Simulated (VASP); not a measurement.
# TiPt3: molecular dynamics

Wanted: temperature and structure of TiPt3 along a short trajectory. The start is a cell from a database of measured crystal structures.

Main program and level: VASP 6.6.1; LDA; plane waves and PAW (Pt, Ti).

The database entry behind the starting cell is an old determination (1943), so it need not match the best structure at ambient conditions.

## Step 1: Set-up

The structure is cubic, space group Pm-3m (No. 221). The conventional cell has a = 3.897 Å, b = 3.897 Å, c = 3.897 Å, α = 90.00°, β = 90.00°, γ = 90.00°. Nearest to Pt lie 8 Pt at 2.76 Å and 4 Ti at 2.76 Å. Ti has 12 Pt at 2.76 Å nearest. Farther neighbours are not listed.

## Step 2: Relax the host

The later steps need the crystal at this functional's own lattice; a raised cutoff keeps the stress reliable while the cell changes.

The input, INCAR:

```
SYSTEM = TiPt3
PREC = Accurate
ENCUT = 350
EDIFF = 1E-06
NELM = 120
ISMEAR = 1
SIGMA = 0.15
LREAL = .FALSE.
ALGO = Normal
GGA = CA
NBANDS = 23
LASPH = .TRUE.
LORBIT = 11
LWAVE = .FALSE.
LCHARG = .FALSE.
KPAR = 4
IBRION = 2
NSW = 40
ISIF = 3
EDIFFG = -0.02
POTIM = 0.4
```

The input, POSCAR:

```
TiPt3
1.0
    3.8970000000      0.0000000000      0.0000000000
    0.0000000000      3.8970000000      0.0000000000
    0.0000000000      0.0000000000      3.8970000000
Pt Ti
3 1
Direct
    0.5000000000      0.5000000000      0.0000000000
    0.5000000000      0.0000000000      0.5000000000
    0.0000000000      0.5000000000      0.5000000000
    0.0000000000      0.0000000000      0.0000000000
```

The input, KPOINTS:

```
Automatic mesh
0
Gamma
6 6 6
0 0 0
```

PAW data sets: Pt and Ti (LDA family, release 64).

Started as:

```console
$ mpirun -np 4 vasp_std
```

The log of the run:

```text
[banner, memory and clock lines left out]
running    4 mpi-ranks, on    1 nodes
 distrk:  each k-point on    1 cores,    4 groups
 distr:  one band on    1 cores,    1 groups

 POSCAR found type information on POSCAR PtTi
 POSCAR found :  2 types and       4 ions
 LDA part: xc-table for (Slater(with rela. corr.)+CA(PZ))
 , standard interpolation
 POSCAR, INCAR and KPOINTS ok, starting setup
 FFT: planning ... GRIDC
 FFT: planning ... GRID_SOFT
 FFT: planning ... GRID
 WAVECAR not read
 entering main loop
       N       E                     dE             d eps       ncg     rms          rms(c)
DAV:   1     0.172874186208E+03    0.17287E+03   -0.12540E+04   952   0.106E+03
DAV:   2    -0.260756656406E+02   -0.19895E+03   -0.18145E+03  1039   0.254E+02
DAV:   3    -0.376623701133E+02   -0.11587E+02   -0.11115E+02  1162   0.629E+01
DAV:   4    -0.378968169309E+02   -0.23445E+00   -0.23401E+00  1048   0.916E+00
DAV:   5    -0.379020597199E+02   -0.52428E-02   -0.52417E-02  1047   0.141E+00    0.251E+01
DAV:   6    -0.357569127887E+02    0.21451E+01   -0.10352E+01  1178   0.244E+01    0.118E+01
DAV:   7    -0.359391133813E+02   -0.18220E+00   -0.18466E+01  1316   0.366E+01    0.113E+01
DAV:   8    -0.348007008204E+02    0.11384E+01   -0.82433E-01  1175   0.820E+00    0.521E+00
DAV:   9    -0.346693521900E+02    0.13135E+00   -0.19533E+00  1240   0.108E+01    0.394E+00
DAV:  10    -0.345230115006E+02    0.14634E+00   -0.71522E-01  1287   0.764E+00    0.786E-01
DAV:  11    -0.345213812120E+02    0.16303E-02   -0.38222E-03   962   0.385E-01    0.760E-01
DAV:  12    -0.345128222552E+02    0.85590E-02   -0.12929E-02  1241   0.110E+00    0.121E-01
DAV:  13    -0.345126603787E+02    0.16188E-03   -0.75877E-04  1300   0.236E-01    0.552E-02
DAV:  14    -0.345126321764E+02    0.28202E-04   -0.14502E-04  1192   0.114E-01    0.198E-02
DAV:  15    -0.345126326815E+02   -0.50509E-06   -0.33001E-05  1255   0.561E-02    0.205E-02
DAV:  16    -0.345126282467E+02    0.44348E-05   -0.51986E-06   953   0.226E-02    0.399E-03
DAV:  17    -0.345126280274E+02    0.21927E-06   -0.40934E-07   502   0.493E-03
   1 F= -.34512628E+02 E0= -.34514572E+02  d E =-.345126E+02
 curvature:   0.00 expect dE= 0.000E+00 dE for cont linesearch  0.000E+00
 trial: gam= 0.00000 g(F)=  0.000E+00 g(S)=  0.126E+00 ort = 0.000E+00 (trialstep = 0.100E+01)
 search vector abs. value=  0.126E+00
 bond charge predicted
       N       E                     dE             d eps       ncg     rms          rms(c)
DAV:   1    -0.363888378722E+02   -0.18762E+01   -0.26217E+01   928   0.381E+01    0.123E+01
DAV:   2    -0.413368443195E+02   -0.49480E+01   -0.69581E+01  1284   0.801E+01    0.135E+01
DAV:   3    -0.355151042245E+02    0.58217E+01   -0.61490E+00  1182   0.171E+01    0.665E+00
DAV:   4    -0.345800844733E+02    0.93502E+00   -0.11482E+00  1254   0.865E+00    0.296E+00
DAV:   5    -0.345504277239E+02    0.29657E-01   -0.11124E+00  1184   0.902E+00    0.307E+00
DAV:   6    -0.344560958534E+02    0.94332E-01   -0.58186E-01  1272   0.720E+00    0.115E+00
DAV:   7    -0.344435617612E+02    0.12534E-01   -0.33975E-02  1192   0.181E+00    0.241E-01
DAV:   8    -0.344437649859E+02   -0.20322E-03   -0.59884E-03  1231   0.741E-01    0.290E-01
DAV:   9    -0.344428544327E+02    0.91055E-03   -0.11241E-03  1263   0.325E-01    0.704E-02
DAV:  10    -0.344427835946E+02    0.70838E-04   -0.20144E-04  1233   0.136E-01    0.313E-02
DAV:  11    -0.344427957037E+02   -0.12109E-04   -0.22784E-05  1176   0.425E-02    0.455E-02
DAV:  12    -0.344427844036E+02    0.11300E-04   -0.60080E-06  1030   0.233E-02    0.249E-02
DAV:  13    -0.344427793344E+02    0.50693E-05   -0.43788E-06   983   0.190E-02    0.101E-02
DAV:  14    -0.344427788589E+02    0.47546E-06   -0.29961E-07   481   0.426E-03
   2 F= -.34442779E+02 E0= -.34444388E+02  d E =0.698492E-01
 trial-energy change:    0.069849  1 .order    0.074803   -0.126016    0.275621
 step:   0.3301(harm=  0.3138)  dis= 0.00000  next Energy=   -34.533606 (dE=-0.210E-01)
 bond charge predicted
       N       E                     dE             d eps       ncg     rms          rms(c)
DAV:   1    -0.352668350959E+02   -0.82406E+00   -0.10691E+01   920   0.256E+01    0.590E+00
DAV:   2    -0.366124932895E+02   -0.13457E+01   -0.13218E+01  1206   0.244E+01    0.166E+01
DAV:   3    -0.346430384688E+02    0.19695E+01   -0.13303E+01  1310   0.294E+01    0.229E+00
DAV:   4    -0.345447222617E+02    0.98316E-01   -0.24892E-01  1086   0.358E+00    0.980E-01
DAV:   5    -0.345357622961E+02    0.89600E-02   -0.46682E-02  1224   0.186E+00    0.707E-01
DAV:   6    -0.345366914391E+02   -0.92914E-03   -0.30009E-03   934   0.362E-01    0.438E-01
DAV:   7    -0.345340278783E+02    0.26636E-02   -0.50146E-03  1241   0.679E-01    0.282E-02
DAV:   8    -0.345340196523E+02    0.82260E-05   -0.61739E-05   934   0.559E-02    0.235E-02
DAV:   9    -0.345340205698E+02   -0.91753E-06   -0.77221E-06  1135   0.189E-02
   3 F= -.34534021E+02 E0= -.34535846E+02  d E =-.213925E-01
 curvature:  -0.16 expect dE=-0.487E-05 dE for cont linesearch -0.487E-05
 trial: gam=-0.01546 g(F)=  0.272E-66 g(S)=  0.311E-04 ort = 0.198E-02 (trialstep = 0.866E+00)
 search vector abs. value=  0.776E-08
 reached required accuracy - stopping structural energy minimisation
```

Run time: 18 s. Hardware: 4 MPI ranks of AMD EPYC 7R43, shared host; peak memory 0.42 GiB.

Lines that name or quote the potential files are left out of all logs, and their timing lines are given in words.

Parts of OUTCAR (step 2):

```text
ion  position               nearest neighbor table
   1  0.500  0.500  0.000-   2 2.76   3 2.76   4 2.76   2 2.76   3 2.76   2 2.76   4 2.76   2 2.76
                             3 2.76   4 2.76   3 2.76   4 2.76
   2  0.500  0.000  0.500-   1 2.76   3 2.76   4 2.76   1 2.76   4 2.76   1 2.76   3 2.76   1 2.76
                             3 2.76   4 2.76   4 2.76   3 2.76
   3  0.000  0.500  0.500-   1 2.76   2 2.76   4 2.76   1 2.76   4 2.76   2 2.76   4 2.76   4 2.76
                             1 2.76   2 2.76   1 2.76   2 2.76
   4  0.000  0.000  0.000-   1 2.76   2 2.76   3 2.76   2 2.76   3 2.76   1 2.76   3 2.76   3 2.76
                             1 2.76   2 2.76   2 2.76   1 2.76

  LATTYP: Found a simple cubic cell.
 ALAT       =     3.8970000000

 Subroutine GETGRP returns: Found 48 space group operations
 (whereof 48 operations were pure point group operations)

The static configuration has the point symmetry O_h .

 Found     20 irreducible k-points:

   k-points           NKPTS =     20   k-points in BZ     NKDIM =     20   number of bands    NBANDS=     23

   dimension x,y,z NGX =    24 NGY =   24 NGZ =   24
   dimension x,y,z NGXF=    48 NGYF=   48 NGZF=   48

   ENCUT  =  350.0 eV  25.72 Ry    5.07 a.u.   5.94  5.94  5.94*2*pi/ulx,y,z

   NELECT =      34.0000    total number of electrons

 k-points in reciprocal lattice and weights: Automatic mesh
   0.00000000  0.00000000  0.00000000       0.005
   0.16666667  0.00000000  0.00000000       0.028
   0.33333333  0.00000000  0.00000000       0.028
   0.50000000  0.00000000  0.00000000       0.014
   0.16666667  0.16666667  0.00000000       0.056
   0.33333333  0.16666667  0.00000000       0.111
   0.50000000  0.16666667  0.00000000       0.056
   0.33333333  0.33333333  0.00000000       0.056
   0.50000000  0.33333333  0.00000000       0.056
[...]
0.50000000  0.50000000  0.33333333       0.028
   0.50000000  0.50000000  0.50000000       0.005

 average (electrostatic) potential at core
       1 -64.2763       2 -64.2763       3 -64.2763       4 -20.9322

 E-fermi :  10.5790

 k-point     1 :       0.0000    0.0000    0.0000
  band No.  band energies     occupation
    ...
     12       8.8023      2.00000
     13      10.0158      2.00000
     14      10.5861      0.92011
     15      10.5861      0.92011
     16      10.5861      0.92011
     17      11.8873     -0.00000
     18      11.8873     -0.00000
     19      12.0994     -0.00000
     20      12.0994     -0.00000
     21      12.0994     -0.00000
    ...

 k-point     2 :       0.1667    0.0000    0.0000
  band No.  band energies     occupation
    ...
     13       9.2729      2.00000
     14       9.2729      2.00000
     15       9.6644      2.00000
     16      10.4555      1.99142
     17      10.5871      0.90891
     18      11.5424     -0.00000
     19      11.5424     -0.00000
     20      11.7158     -0.00000
     21      11.7919     -0.00000
     22      12.5418     -0.00000
    ...

 k-point     3 :       0.3333    0.0000    0.0000
  band No.  band energies     occupation
    ...
     13       7.8518      2.00000
     14       8.1603      2.00000
     15       8.5627      2.00000
     16       9.0944      2.00000
     17      10.5893      0.88440
     18      10.6966      0.02830
     19      10.6966      0.02830
     20      11.2046     -0.00000
     21      11.3920     -0.00000
     22      12.5271     -0.00000
    ...

  Total       -0.0327651     -0.0327651     -0.0327651     -0.0000000     -0.0000000      0.0000000
  in kB       -0.9049377     -0.9049377     -0.9049377     -0.0000000     -0.0000000      0.0000000
  external PRESSURE =      -0.9049377 kB  Pullay stress =       0.0000000 kB

  energy-cutoff  :      350.00
  volume of cell :       58.01
      direct lattice vectors                 reciprocal lattice vectors
     3.871100866  0.000000000  0.000000000     0.258324449  0.000000000 -0.000000000
     0.000000000  3.871100866  0.000000000    -0.000000000  0.258324449  0.000000000
     0.000000000 -0.000000000  3.871100866    -0.000000000 -0.000000000  0.258324449

 POSITION                                       TOTAL-FORCE (eV/Angst)
 -----------------------------------------------------------------------------------
      1.93555      1.93555      0.00000        -0.000000      0.000000      0.000000
      1.93555     -0.00000      1.93555         0.000000     -0.000000      0.000000
      0.00000      1.93555      1.93555         0.000000     -0.000000      0.000000
      0.00000      0.00000      0.00000        -0.000000      0.000000      0.000000
 -----------------------------------------------------------------------------------
    total drift:                                0.000000     -0.000000     -0.000000

  FREE ENERGIE OF THE ION-ELECTRON SYSTEM (eV)
  ---------------------------------------------------
  free  energy   TOTEN  =       -34.5340205698 eV

  energy  without entropy=      -34.5394968538  energy(sigma->0) =      -34.53584600

 reached required accuracy - stopping structural energy minimisation

 total charge
# of ion       s       p       d       tot
------------------------------------------
    1        0.714   0.705   8.084   9.503
    2        0.714   0.705   8.084   9.503
    3        0.714   0.705   8.084   9.503
    4        0.511   0.724   2.437   3.672
--------------------------------------------------
tot          2.652   2.838  26.690  32.180

[... 3 further parts left out ...]
```

CONTCAR:

```
TiPt3
   1.00000000000000
     3.8711008659781880    0.0000000000000000    0.0000000000000000
     0.0000000000000000    3.8711008659781880    0.0000000000000000
     0.0000000000000000   -0.0000000000000000    3.8711008659781880
  Pt              Ti
     3     1
Direct
     0.5000000000000000    0.5000000000000000    0.0000000000000000
     0.5000000000000000    0.0000000000000000    0.5000000000000000
     0.0000000000000000    0.5000000000000000    0.5000000000000000
     0.0000000000000000    0.0000000000000000    0.0000000000000000
```

The k-mesh is coarse for a metal. The data set Ti keeps the semicore shell frozen, which is cheaper and a little less accurate. The run keeps the 48 symmetry operations of its start, so it cannot find a distortion of lower symmetry.

The steps of the relaxation:

```tsv
step	energy less that of the first step (eV)	largest force (eV/Å)	pressure (GPa)	volume (Å³)
1	0.0000	0.0000	-5.65	59.18
2	0.0698	0.0000	13.13	55.68
3	-0.0214	0.0000	-0.09	58.01
```

```tsv
conventional cell, symmetrised	before	after	change
a (Å)	3.897	3.871	-0.7 %
b (Å)	3.897	3.871	-0.7 %
c (Å)	3.897	3.871	-0.7 %
volume (Å³/atom)	14.80	14.50	-2.0 %
```

Final coordinates:

```xyz
4
Lattice="3.8711 0.0000 0.0000 0.0000 3.8711 0.0000 0.0000 0.0000 3.8711" Properties=species:S:1:pos:R:3 pbc="T T T"
Pt    1.9356    1.9356    0.0000
Pt    1.9356    0.0000    1.9356
Pt    0.0000    1.9356    1.9356
Ti    0.0000    0.0000    0.0000
```

This step gave:

| Item | Value |
| --- | --- |
| electronic cycles | 40 |
| electrons | 34 |
| free energy (TOTEN) | -34.53 eV |
| energy at zero smearing | -34.54 eV |
| Fermi energy | 10.58 eV |
| labelled metallic, from the levels on this mesh | yes |

The run ended after 3 ionic steps, 0.021 eV below its first step, once forces and stress met EDIFFG = -0.02.

(Continued in part 2 of 3.)

[Lines on the potential files, build, host, timing and source positions are cut from VASP's logs without a mark.]

[Logs are printed without paths, hosts, clocks, repeated set-up lines and the standing remarks that a program may print on its own settings, such as how far it seeks lower states.]

[Hosts, paths, dates, database ids (printed as entryN), source tags and the programs' standing remarks are cut or masked in the printed files.]

[Runs that stopped without an error message from VASP are left out.]
